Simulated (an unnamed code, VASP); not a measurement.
# SnS2: VASP beside the unnamed code, part 2 of 2

Wanted: the spread between two codes on one cell, functional and k mesh. The structure shown is the end of the unnamed-code relaxation below.

VASP 6.6.1 and the unnamed code.

So far. Step 3 (VASP: single point, PBE with D3(BJ), pair 1): The run ends at a pressure of 3.19 GPa, with forces up to 0.0096 eV/Å.

## 6. VASP: single point, PBE with D3(BJ), pair 2 (continued)

Level of this step: PBE with D3(BJ); plane waves and PAW (Sn_d, S) (VASP).

Numbers of over 12 decimals in the logs are rounded to 6 here.

Parts of OUTCAR (step 6):

```text
 Edisp (eV)   -1.00923

  Total       1.25549     1.25549    -0.04625     0.00000    -0.00000     0.00000
  in kB      30.43600    30.43600    -1.12118     0.00000    -0.00000     0.00000
  external pressure =       19.92 kB  Pullay stress =        0.00 kB

 POSITION                                       TOTAL-FORCE (eV/Angst)
 -----------------------------------------------------------------------------------
      0.00000      0.00000      0.00000         0.000000      0.000000      0.000000
      1.79810      1.03813      4.39706         0.000000      0.000000      0.009729
     -0.00000      2.07626      1.50388        -0.000000     -0.000000     -0.009729
 -----------------------------------------------------------------------------------
    total drift:                                0.000000      0.000000      0.000000

  FREE ENERGIE OF THE ION-ELECTRON SYSTEM (eV)
  ---------------------------------------------------
  free  energy   TOTEN  =       -14.1134127627 eV

  energy  without entropy=      -14.1134127627  energy(sigma->0) =      -14.11341276

[... 1 part as in an earlier step ...]

[... 2 further parts left out ...]
[key lines of the parts left out:]
E-fermi :   5.6950
```

The run ends at a pressure of 1.99 GPa, with forces up to 0.0097 eV/Å.

## 7. Comparison

Both answers:

```csv
quantity,unnamed code,VASP,difference
pressure (GPa),2.14,1.99,+0.14
gap on the k mesh (eV),1.404,1.403,+0.001
```

The largest component of a force difference here is 9 meV/Å. A gap on the mesh is an upper bound, since the band edges may lie between its points.

## 8. The unnamed code: relaxation, PBE with D3(BJ)

This run makes the geometry at which the two programs are then compared. The cell compared in this pair holds 66.92 Å³, against 66.09 Å³ for the pair before.

The structure compared here is the end of the unnamed-code relaxation.

File input.yaml:

```yaml
crystal:
  lattice:
    - [3.63288816, 0.0, 0.0]
    - [-1.81644408, 3.1461734357, 0.0]
    - [0.0, 0.0, 5.83978473]
  atoms:
    - { symbol: Sn, position: [0.0, 0.0, 0.0] }
    - { symbol: S, position: [0.6666667, 0.3333333, 0.7453574] }
    - { symbol: S, position: [0.3333333, 0.6666667, 0.2546426] }
kpoints:
  mp_grid: { grid: [9, 9, 5] }
scf:
  occupations: { method: fermi_dirac, width: 0.02 }
hamiltonian:
  xc: pbe
  pseudopotentials: { kind: paw, paw: { folder: soft_1 } }
  dispersion: d3bj
basis:
  ecutwfc: 600
output:
  forces: true
  stress: true
relax:
  f_tol: 0.005
  max_steps: 70
  cell: { stress_tol: 0.02, p_target: 0, fix: [a, b, alpha, beta, gamma] }
```

Started as:

```bash
$ dft run input.yaml --threads 4 --pin off --max-ram 18432MiB --backend cpu --events-out ev --progress --plain --runs-dir out
```

Log:

```text
[...]
Crystal: 3 atoms, lattice volume = 66.747 Å³
Basis set: ecut = 600 eV, 2237 PW (Γ), exchange–correlation on 60×60×96 points (8 copies of the dense FFT grid, shifted against one another)
Bands: 17, of which v1, the nominal top of the filled ones, is band 13 counted from 1 (12 counted from 0)
Symmetry: 12 space group operations
[...]
k-points: 50 of 405
[...]
0.000000      -0.000000       0.008710
  P = ⅓ Tr σ = 1.0222 GPa (10.222 kbar)
--- Relaxed structure (4 steps of the walk, 3 accepted, 1 SCFs on fresh bases) ---
[...]
cell:  # Å, volume = 66.9165 Å³
    - [3.632888, 0, 0]
    - [-1.816444, 3.146173, 0]
    - [0, 0, 5.854619]
  atoms:
    - { symbol: Sn, position: [0, 0, 0] }
    - { symbol: S, position: [0.666667, 0.333333, 0.745318] }
    - { symbol: S, position: [0.333333, 0.666667, 0.254682] }
[key lines of the parts left out:]
SCF converged after 6 iterations
Free energy (F): -7830.472397 eV
Fermi energy:    7.461207 eV
```

Together with a second run for the bands (not shown), it took 15 s on 4 threads of Arm Neoverse N1, shared host.

## 9. VASP: single point, PBE with D3(BJ), pair 3

The same cell, functional, mesh and smearing now go to VASP, with its own data sets.

File INCAR:

```
SYSTEM = SnS2
PREC = Accurate
ENCUT = 500
EDIFF = 1E-06
NELM = 120
ISMEAR = -1
SIGMA = 0.02
LREAL = .FALSE.
ALGO = Normal
GGA = PE
IVDW = 12
NBANDS = 19
LORBIT = 11
LWAVE = .FALSE.
LCHARG = .FALSE.
ISIF = 2
LASPH = .TRUE.
GGA_COMPAT = .FALSE.
EFERMI = MIDGAP
KPAR = 2
```

File POSCAR:

```
SnS2
1.0
    3.6328881600      0.0000000000      0.0000000000
   -1.8164440800      3.1461734357      0.0000000000
    0.0000000000      0.0000000000      5.8546194666
Sn S
1 2
Direct
    0.0000000000      0.0000000000      0.0000000000
    0.6666666667      0.3333333333      0.7453184843
    0.3333333333      0.6666666667      0.2546815157
```

File KPOINTS:

```
Automatic mesh
0
Gamma
9 9 5
0 0 0
```

Potentials, in the order of the species: Sn_d and S (PBE family, release 64).

Started as:

```bash
$ mpirun -np 2 vasp_std
```

Log:

```text
[... set-up lines as in an earlier step ...]
 entering main loop
       N       E                     dE             d eps       ncg     rms          rms(c)
DAV:   1     0.207885286591E+03    0.20789E+03   -0.12398E+04  1947   0.161E+03
DAV:   2     0.988821177653E+01   -0.19800E+03   -0.19095E+03  2039   0.409E+02
DAV:   3    -0.128255322999E+02   -0.22714E+02   -0.22274E+02  2349   0.120E+02
DAV:   4    -0.136101343344E+02   -0.78460E+00   -0.78297E+00  2376   0.233E+01
[...]
DAV:  10    -0.131361813275E+02    0.11774E-04   -0.38791E-04  2472   0.139E-01    0.764E-02
DAV:  11    -0.131362318190E+02   -0.50492E-04   -0.77813E-05  2081   0.561E-02    0.219E-02
DAV:  12    -0.131362320852E+02   -0.26621E-06   -0.34707E-06  2434   0.133E-02
   1 F= -.14132616E+02 E0= -.14132616E+02  d E =-.578535E-16
```

Hardware: 2 MPI ranks of Intel Xeon Platinum 8481C at 2.70GHz (Sapphire Rapids), shared host.

OUTCAR, selected parts (step 9):

```text
 Edisp (eV)   -0.99638

  Total       0.58576     0.58576    -0.03453     0.00000    -0.00000     0.00000
  in kB      14.02490    14.02490    -0.82674     0.00000    -0.00000     0.00000
  external pressure =        9.07 kB  Pullay stress =        0.00 kB

 POSITION                                       TOTAL-FORCE (eV/Angst)
 -----------------------------------------------------------------------------------
      0.00000      0.00000      0.00000         0.000000      0.000000      0.000000
      1.81644      1.04872      4.36356        -0.000000      0.000000      0.008902
     -0.00000      2.09745      1.49106         0.000000     -0.000000     -0.008902
 -----------------------------------------------------------------------------------
    total drift:                                0.000000      0.000000      0.000000

  FREE ENERGIE OF THE ION-ELECTRON SYSTEM (eV)
  ---------------------------------------------------
  free  energy   TOTEN  =       -14.1326158576 eV

  energy  without entropy=      -14.1326158576  energy(sigma->0) =      -14.13261586

[... 1 part as in an earlier step ...]

[... 2 further parts left out ...]
[key lines of the parts left out:]
E-fermi :   5.5628
```

The run ends at a pressure of 0.91 GPa, with forces up to 0.0089 eV/Å.

## 10. Differences

Both answers:

```csv
quantity,unnamed code,VASP,difference
pressure (GPa),1.02,0.91,+0.11
gap on the k mesh (eV),1.377,1.387,-0.010
```

The largest component of a force difference here is 8 meV/Å. A gap on the mesh is an upper bound, since the band edges may lie between its points.

## 11. What came out

| Property | Result |
| --- | --- |
| difference in gap on the k mesh (single point, PBE with D3(BJ), pair 1) | 6.4e-4 eV |
| difference in gap on the k mesh (single point, PBE with D3(BJ), pair 2) | 1.0e-3 eV |
| difference in gap on the k mesh (single point, PBE with D3(BJ), pair 3) | -0.0099 eV |

**Reading.** The difference in gap on the k mesh is -0.0099 eV (single point, PBE with D3(BJ), pair 3), within the 0.08 eV picked in this series as the mark of a large difference. 3 further pairs of this series are not shown here. Such differences can come from data sets, numerical settings and the points named under the comparisons, not from the functional's error against experiment.

[Lines on the potential files, build, host, timing and source positions are cut from VASP's logs without a mark.]

[Logs are printed without paths, hosts, clocks, repeated set-up lines and the standing remarks that a program may print on its own settings, such as how far it seeks lower states.]

[Hosts, paths, dates, database ids (printed as entryN), source tags and the programs' standing remarks are cut or masked in the printed files.]

[VASP runs that did not converge can be left out without a line of their own.]
